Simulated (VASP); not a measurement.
# What goes wrong when TaSe2 is relaxed with a bad input

Some relaxations of TaSe2 get a fault in the input on purpose. Which of them show, and how? The starting structure is a computed structure from the Materials Project. The first relaxation on each setting starts from this cell expanded by 3 % in volume.

Calculated with VASP 6.6.1; Kohn-Sham DFT with plane waves and PAW; PBEsol.

### 1. The structure

It takes space group P-3m1 (No. 164, trigonal). The conventional cell has a = 3.510 Å, b = 3.510 Å, c = 6.600 Å, α = 90.00°, β = 90.00°, γ = 120.00°. Nearest to Ta lie 6 Se at 2.60 Å. Nearest to Se lie 3 Ta at 2.60 Å. Farther neighbours and most contacts between anions are not listed.

### 2. Reference relaxation

This run starts from the cell of an earlier relaxation, which isn't shown; the restart sets up the plane waves anew.

INCAR

```
SYSTEM = TaSe2
PREC = Accurate
ENCUT = 450
EDIFF = 1E-06
NELM = 100
ISMEAR = 1
SIGMA = 0.15
LREAL = .FALSE.
ALGO = Normal
GGA = PS
NBANDS = 17
LASPH = .TRUE.
LORBIT = 11
LWAVE = .FALSE.
LCHARG = .FALSE.
KPAR = 4
IBRION = 2
NSW = 50
ISIF = 3
EDIFFG = -0.006
```

POSCAR

```
TaSe2
1.0
    3.4289829615      0.0000000000      0.0000000000
   -1.7144914807      2.9695863538      0.0000000000
    0.0000000000      0.0000000000      6.2847110082
Ta Se
1 2
Direct
    0.0000000000      0.0000000000      0.0000000000
    0.3333333333      0.6666666667      0.2648276122
    0.6666666667      0.3333333333      0.7351723878
```

KPOINTS

```
Automatic mesh
0
Gamma
12 12 6
0 0 0
```

PAW data sets: Ta_pv and Se (PBE family, release 64).

Launch:

```sh
> mpirun -np 4 vasp_std
```

Output:

```text
[banner, memory and clock lines left out]
running    4 mpi-ranks, on    1 nodes
 distrk:  each k-point on    1 cores,    4 groups
 distr:  one band on    1 cores,    1 groups

 POSCAR found type information on POSCAR TaSe
 POSCAR found :  2 types and       3 ions
|                                                                             |
|               ----> ADVICE to this user running VASP <----                  |
|                                                                             |
|     You enforced a specific xc type in the INCAR file but a different       |
|     [... a line on the potential file left out ...]
|     I HOPE YOU KNOW WHAT YOU ARE DOING!                                     |
|                                                                             |

 LDA part: xc-table for (Slater+PW92), standard interpolation
 POSCAR, INCAR and KPOINTS ok, starting setup
 FFT: planning ... GRIDC
 FFT: planning ... GRID_SOFT
 FFT: planning ... GRID
 WAVECAR not read
 entering main loop
       N       E                     dE             d eps       ncg     rms          rms(c)
DAV:   1     0.134351993481E+03    0.13435E+03   -0.10491E+04  3400   0.107E+03
DAV:   2    -0.181840827960E+02   -0.15254E+03   -0.14999E+03  4511   0.271E+02
DAV:   3    -0.237398657831E+02   -0.55558E+01   -0.55193E+01  4271   0.500E+01
DAV:   4    -0.237882111340E+02   -0.48345E-01   -0.48311E-01  4437   0.504E+00
DAV:   5    -0.237886118204E+02   -0.40069E-03   -0.40052E-03  4394   0.445E-01    0.157E+01
DAV:   6    -0.228544269714E+02    0.93418E+00   -0.49408E+00  3897   0.128E+01    0.723E+00
DAV:   7    -0.227223280288E+02    0.13210E+00   -0.99898E-01  3563   0.491E+00    0.366E+00
DAV:   8    -0.226876929531E+02    0.34635E-01   -0.19115E-01  4329   0.275E+00    0.442E-01
DAV:   9    -0.226862210170E+02    0.14719E-02   -0.71769E-03  4002   0.657E-01    0.158E-01
DAV:  10    -0.226862081621E+02    0.12855E-04   -0.10997E-03  4275   0.209E-01    0.549E-02
DAV:  11    -0.226862155557E+02   -0.73936E-05   -0.12640E-04  3763   0.631E-02    0.319E-02
DAV:  12    -0.226862259105E+02   -0.10355E-04   -0.14689E-05  4065   0.298E-02    0.732E-03
DAV:  13    -0.226862248257E+02    0.10848E-05   -0.54784E-06  4005   0.158E-02    0.159E-03
DAV:  14    -0.226862248410E+02   -0.15327E-07   -0.49879E-07  2010   0.422E-03
   1 F= -.22686225E+02 E0= -.22686049E+02  d E =-.226862E+02
 curvature:   0.00 expect dE= 0.000E+00 dE for cont linesearch  0.000E+00
 trial: gam= 0.00000 g(F)=  0.183E-05 g(S)=  0.325E-06 ort = 0.000E+00 (trialstep = 0.100E+01)
 search vector abs. value=  0.215E-05
 reached required accuracy - stopping structural energy minimisation
```

Elapsed: 18 s, on 4 MPI ranks of AMD EPYC 7R13 (Zen 3), shared host; peak memory 0.84 GiB.

Lines that name or quote the potential files are left out of all logs, and their timing lines are given in words.

Parts of OUTCAR (step 2):

```text
ion  position               nearest neighbor table
   1  0.000  0.000  0.000-   2 2.59   3 2.59   2 2.59   3 2.59   3 2.59   2 2.59
   2  0.333  0.667  0.265-   1 2.59   1 2.59   1 2.59
   3  0.667  0.333  0.735-   1 2.59   1 2.59   1 2.59

  LATTYP: Found a hexagonal cell.
 ALAT       =     3.4289829615
 C/A-ratio  =     1.8328207165

 Subroutine GETGRP returns: Found 12 space group operations
 (whereof 12 operations were pure point group operations)

The static configuration has the point symmetry D_3d.

 Found    100 irreducible k-points:

   k-points           NKPTS =    100   k-points in BZ     NKDIM =    100   number of bands    NBANDS=     17

   dimension x,y,z NGX =    24 NGY =   24 NGZ =   48
   dimension x,y,z NGXF=    48 NGYF=   48 NGZF=   96

   ENCUT  =  450.0 eV  33.07 Ry    5.75 a.u.   5.93  5.93 10.87*2*pi/ulx,y,z

   NELECT =      23.0000    total number of electrons

 k-points in reciprocal lattice and weights: Automatic mesh
   0.00000000  0.00000000  0.00000000       0.001
   0.08333333  0.00000000  0.00000000       0.007
   0.16666667  0.00000000  0.00000000       0.007
   0.25000000  0.00000000  0.00000000       0.007
   0.33333333 -0.00000000  0.00000000       0.007
   0.41666667  0.00000000  0.00000000       0.007
   0.50000000  0.00000000  0.00000000       0.003
   0.08333333  0.08333333  0.00000000       0.007
   0.16666667  0.08333333  0.00000000       0.014
[...]
0.33333333  0.25000000  0.50000000       0.014
   0.33333333  0.33333333  0.50000000       0.002

 average (electrostatic) potential at core
       1 -38.4188       2 -53.5540       3 -53.5540

 E-fermi :   4.8314

 k-point     1 :       0.0000    0.0000    0.0000
  band No.  band energies     occupation
    ...
      6      -2.0377      2.00000
      7       1.7993      2.00000
      8       1.7993      2.00000
      9       3.8728      2.00000
     10       4.4724      2.00368
     11       4.9922     -0.06220
     12       4.9922     -0.06220
     13       5.1004     -0.02937
     14       5.1004     -0.02937
     15       8.6564      0.00000
    ...

 k-point     2 :       0.0833    0.0000    0.0000
  band No.  band energies     occupation
    ...
      8       1.8457      2.00000
      9       3.7937      2.00000
     10       4.0016      2.00000
     11       4.3479      2.00005
     12       4.5696      2.03328
     13       5.4696     -0.00000
     14       5.7059     -0.00000
     15       8.3711      0.00000
     16       8.6575      0.00000
     17      10.0304      0.00000

 k-point     3 :       0.1667    0.0000    0.0000
  band No.  band energies     occupation
    ...
      8       1.9420      2.00000
      9       2.3853      2.00000
     10       3.7535      2.00000
     11       3.7913      2.00000
     12       4.4662      2.00309
     13       5.6434     -0.00000
     14       6.1849     -0.00000
     15       8.3669      0.00000
     16       8.7635      0.00000
     17      11.1131      0.00000

  Total        0.0010542      0.0010542      0.0042419      0.0000000     -0.0000000     -0.0000000
  in kB        0.0263918      0.0263918      0.1061998      0.0000000     -0.0000000     -0.0000000
  external PRESSURE =       0.0529945 kB  Pullay stress =       0.0000000 kB

  energy-cutoff  :      450.00
  volume of cell :       64.00
      direct lattice vectors                 reciprocal lattice vectors
     3.428982962  0.000000000  0.000000000     0.291631662  0.168373619  0.000000000
    -1.714491481  2.969586354  0.000000000     0.000000000  0.336747237  0.000000000
     0.000000000  0.000000000  6.284711008     0.000000000  0.000000000  0.159116306

 POSITION                                       TOTAL-FORCE (eV/Angst)
 -----------------------------------------------------------------------------------
      0.00000      0.00000      0.00000         0.000000      0.000000      0.000000
     -0.00000      1.97972      1.66437         0.000000     -0.000000      0.004352
      1.71449      0.98986      4.62035        -0.000000      0.000000     -0.004352
 -----------------------------------------------------------------------------------
    total drift:                                0.000000      0.000000      0.000000

  FREE ENERGIE OF THE ION-ELECTRON SYSTEM (eV)
  ---------------------------------------------------
  free  energy   TOTEN  =       -22.6862248410 eV

  energy  without entropy=      -22.6856962492  energy(sigma->0) =      -22.68604864

 reached required accuracy - stopping structural energy minimisation

 total charge
# of ion       s       p       d       tot
------------------------------------------
    1        0.296   6.186   2.313   8.795
    2        1.475   2.350   0.060   3.884
    3        1.475   2.350   0.060   3.884
--------------------------------------------------
tot          3.245  10.886   2.433  16.564

[... 3 further parts left out ...]
```

CONTCAR:

```
TaSe2
   1.00000000000000
     3.4289829615000000    0.0000000000000000    0.0000000000000000
    -1.7144914807000000    2.9695863538000000    0.0000000000000000
     0.0000000000000000    0.0000000000000000    6.2847110082000004
  Ta              Se
     1     2
Direct
     0.0000000000000000    0.0000000000000000    0.0000000000000000
     0.3333333332999970    0.6666666667000030    0.2648276122000013
     0.6666666667000030    0.3333333332999970    0.7351723877999987
```

This run has no spin polarisation. Its electron count is odd, so without a moment it is a metal by construction. The PAW data sets were made with PBE, which is usual practice but a small mismatch for other functionals. The run keeps the 12 symmetry operations of its start, so it cannot find a distortion of lower symmetry.

The reference relaxation ends at 21.332 Å³ an atom.

### 3. Relaxation with a loose energy criterion for the relaxation

A slip made on purpose: a loose energy criterion for the relaxation. Against step 2 the input has EDIFFG = 0.1 (also changed: NELM).

Changes to INCAR since step 2:

```diff
@@ -4,3 +4,3 @@
 EDIFF = 1E-06
-NELM = 100
+NELM = 60
 ISMEAR = 1
@@ -19,2 +19,2 @@
 ISIF = 3
-EDIFFG = -0.006
+EDIFFG = 0.1
```

POSCAR

```
TaSe2
1.0
    3.5446009058      0.0000000000      0.0000000000
   -1.7723004529      3.0697144307      0.0000000000
    0.0000000000      0.0000000000      6.6649456627
Ta Se
1 2
Direct
    0.0000000000      0.0000000000      0.0000000000
    0.3333333333      0.6666666667      0.2466072700
    0.6666666667      0.3333333333      0.7533927300
```

KPOINTS is that of step 2.

Launch:

```sh
> mpirun -np 4 vasp_std
```

Output:

```text
[banner, memory and clock lines left out]
running    4 mpi-ranks, on    1 nodes
[...]
[... a notice as in an earlier step ...]

 LDA part: xc-table for (Slater+PW92), standard interpolation
 POSCAR, INCAR and KPOINTS ok, starting setup
[...]
entering main loop
       N       E                     dE             d eps       ncg     rms          rms(c)
DAV:   1     0.130458930042E+03    0.13046E+03   -0.10379E+04  3448   0.105E+03
DAV:   2    -0.180335148394E+02   -0.14849E+03   -0.14590E+03  4487   0.261E+02
DAV:   3    -0.238329817542E+02   -0.57995E+01   -0.57177E+01  4424   0.497E+01
DAV:   4    -0.238925048454E+02   -0.59523E-01   -0.59466E-01  4513   0.532E+00
[...]
DAV:  11    -0.225882619771E+02   -0.22561E-04   -0.86949E-05  3877   0.527E-02    0.292E-02
DAV:  12    -0.225882822405E+02   -0.20263E-04   -0.19666E-05  4059   0.288E-02    0.762E-03
DAV:  13    -0.225882827639E+02   -0.52341E-06   -0.36543E-06  4328   0.129E-02
   1 F= -.22588283E+02 E0= -.22588390E+02  d E =-.225883E+02
[...]
DAV:   9    -0.225217431057E+02    0.28327E-06   -0.74105E-07  2094   0.556E-03
   2 F= -.22521743E+02 E0= -.22521574E+02  d E =0.665397E-01
 trial-energy change:    0.066540  1 .order    0.083295   -0.284470    0.451060
 step:   0.4201(harm=  0.3868)  dis= 0.00764  next Energy=   -22.649271 (dE=-0.610E-01)
[...]
N       E                     dE             d eps       ncg     rms          rms(c)
DAV:   1    -0.230663712815E+02   -0.54463E+00   -0.13386E+01  3980   0.345E+01    0.551E+00
DAV:   2    -0.227485691241E+02    0.31780E+00   -0.78181E-01  3873   0.671E+00    0.207E+00
DAV:   3    -0.226622539153E+02    0.86315E-01   -0.25384E-01  3655   0.275E+00    0.677E-01
DAV:   4    -0.226505242406E+02    0.11730E-01   -0.51313E-02  4260   0.158E+00    0.318E-01
DAV:   5    -0.226506228440E+02   -0.98603E-04   -0.24181E-03  4491   0.369E-01    0.186E-01
DAV:   6    -0.226506974565E+02   -0.74612E-04   -0.43086E-04  4242   0.124E-01    0.320E-02
DAV:   7    -0.226506916698E+02    0.57867E-05   -0.66922E-05  4289   0.591E-02    0.201E-02
DAV:   8    -0.226506907618E+02    0.90798E-06   -0.41559E-06  4051   0.162E-02
   3 F= -.22650691E+02 E0= -.22650830E+02  d E =-.624080E-01
[...]
reached required accuracy - stopping structural energy minimisation
```

Wall time 58 s (4 MPI ranks); peak memory 1 GiB.

OUTCAR, selected parts (step 3):

```text
  Total       -0.4342003     -0.4342003      0.7200048     -0.0000000      0.0000000     -0.0000000
  in kB      -10.0590248    -10.0590248     16.6801979     -0.0000000      0.0000000     -0.0000000
  external PRESSURE =      -1.1459506 kB  Pullay stress =       0.0000000 kB

 POSITION                                       TOTAL-FORCE (eV/Angst)
 -----------------------------------------------------------------------------------
     -1.74057      3.01476     -0.00000         0.000000      0.000000     -0.000000
     -0.00000      2.00984      1.61782        -0.000000     -0.000000      0.349964
      1.74057      1.00492      4.97196         0.000000      0.000000     -0.349964
 -----------------------------------------------------------------------------------
    total drift:                               -0.000000      0.000000      0.000000

  FREE ENERGIE OF THE ION-ELECTRON SYSTEM (eV)
  ---------------------------------------------------
  free  energy   TOTEN  =       -22.6506907618 eV

  energy  without entropy=      -22.6511091005  energy(sigma->0) =      -22.65083021

[... 2 parts as in an earlier step ...]

[... 2 further parts left out ...]
[key lines of the parts left out:]
E-fermi :   4.1372
```

With a loose energy criterion for the relaxation the cell ends at 23.053 Å³ an atom, +8.07 % from the reference, a by +1.5 % and c by +4.9 %.

### 4. Relaxation with a k mesh far too coarse

A slip made on purpose: a k mesh far too coarse. Against step 2 the input has a 2×2×2 mesh (also changed: NELM, NCORE and KPAR).

Changes to INCAR since step 3:

```diff
@@ -15,3 +15,3 @@
 LCHARG = .FALSE.
-KPAR = 4
+NCORE = 4
 IBRION = 2
@@ -19,2 +19,2 @@
 ISIF = 3
-EDIFFG = 0.1
+EDIFFG = -0.006
```

POSCAR is that of step 3.

KPOINTS

```
Automatic mesh
0
Gamma
2 2 2
0 0 0
```

Launch:

```sh
> mpirun -np 4 vasp_std
```

Output:

```text
[banner, memory and clock lines left out]
running    4 mpi-ranks, on    1 nodes
[...]
[... a notice as in an earlier step ...]

 LDA part: xc-table for (Slater+PW92), standard interpolation
 POSCAR, INCAR and KPOINTS ok, starting setup
[...]
entering main loop
       N       E                     dE             d eps       ncg     rms          rms(c)
DAV:   1     0.117654189869E+03    0.11765E+03   -0.10356E+04   144   0.103E+03
DAV:   2    -0.176667535471E+02   -0.13532E+03   -0.13335E+03   190   0.248E+02
DAV:   3    -0.227086285362E+02   -0.50419E+01   -0.48980E+01   149   0.460E+01
DAV:   4    -0.227706900004E+02   -0.62061E-01   -0.61983E-01   199   0.527E+00
[...]
DAV:  13    -0.212945358980E+02   -0.14254E-04   -0.50629E-05   178   0.423E-02    0.242E-02
DAV:  14    -0.212945211447E+02    0.14753E-04   -0.37256E-05   148   0.338E-02    0.778E-03
DAV:  15    -0.212945214831E+02   -0.33841E-06   -0.20646E-06   142   0.817E-03
   1 F= -.21294521E+02 E0= -.21291251E+02  d E =-.212945E+02
[... from here on, the cycles between the ionic steps are left out ...]
   2 F= -.21422244E+02 E0= -.21420634E+02  d E =-.127722E+00
   4 F= -.21455088E+02 E0= -.21452211E+02  d E =-.160567E+00
   7 F= -.21623428E+02 E0= -.21626931E+02  d E =-.165249E+00
  10 F= -.21705975E+02 E0= -.21706346E+02  d E =-.247797E+00
  13 F= -.21729092E+02 E0= -.21729454E+02  d E =-.231165E-01
  16 F= -.21731554E+02 E0= -.21732306E+02  d E =-.246194E-02
  19 F= -.21736190E+02 E0= -.21736606E+02  d E =-.390053E-02
  22 F= -.21741200E+02 E0= -.21741656E+02  d E =-.240350E-02
  25 F= -.21748342E+02 E0= -.21748773E+02  d E =-.954515E-02
  28 F= -.21750768E+02 E0= -.21751274E+02  d E =-.158850E-02
  31 F= -.21751242E+02 E0= -.21752126E+02  d E =-.373763E-03
  34 F= -.21751255E+02 E0= -.21752235E+02  d E =-.387074E-03
  36 F= -.21751258E+02 E0= -.21752303E+02  d E =-.390696E-03
  37 F= -.21751266E+02 E0= -.21752231E+02  d E =-.785207E-05
 trial-energy change:   -0.000008  1 .order   -0.000010   -0.000033    0.000012
 step:   0.3525(harm=  0.3525)  dis= 0.00066  next Energy=   -21.751271 (dE=-0.121E-04)
 reached required accuracy - stopping structural energy minimisation
```

The job ended after 48 s (4 MPI ranks; peak memory 0.44 GiB).

Parts of OUTCAR (step 4):

```text
  Total       -0.0141328     -0.0141328     -0.0132852      0.0000000      0.0000000      0.0000000
  in kB       -0.3214726     -0.3214726     -0.3021922      0.0000000      0.0000000      0.0000000
  external PRESSURE =      -0.3150458 kB  Pullay stress =       0.0000000 kB

 POSITION                                       TOTAL-FORCE (eV/Angst)
 -----------------------------------------------------------------------------------
     -1.60731      2.78395     -0.00000        -0.000000     -0.000000     -0.000000
     -0.00000      1.85597      1.84596        -0.000000      0.000000     -0.002976
      1.60731      0.92798      6.02457         0.000000     -0.000000      0.002976
 -----------------------------------------------------------------------------------
    total drift:                                0.000000      0.000000     -0.000000

  FREE ENERGIE OF THE ION-ELECTRON SYSTEM (eV)
  ---------------------------------------------------
  free  energy   TOTEN  =       -21.7512663469 eV

  energy  without entropy=      -21.7541602660  energy(sigma->0) =      -21.75223099

[... 1 part as in an earlier step ...]

[... 3 further parts left out ...]
[key lines of the parts left out:]
E-fermi :   3.4354
```

Logs of long relaxations may skip ionic steps without a mark.

With a k mesh far too coarse the cell ends at 23.479 Å³ an atom, +10.06 % from the reference, a by -6.3 % and c by +25.2 %.

(Part 1 of 2 ends here.)

[Lines on the potential files, build, host, timing and source positions are cut from VASP's logs without a mark.]

[Logs are printed without paths, hosts, clocks, repeated set-up lines and the standing remarks that a program may print on its own settings, such as how far it seeks lower states.]

[Hosts, paths, dates, database ids (printed as entryN), source tags and the programs' standing remarks are cut or masked in the printed files.]
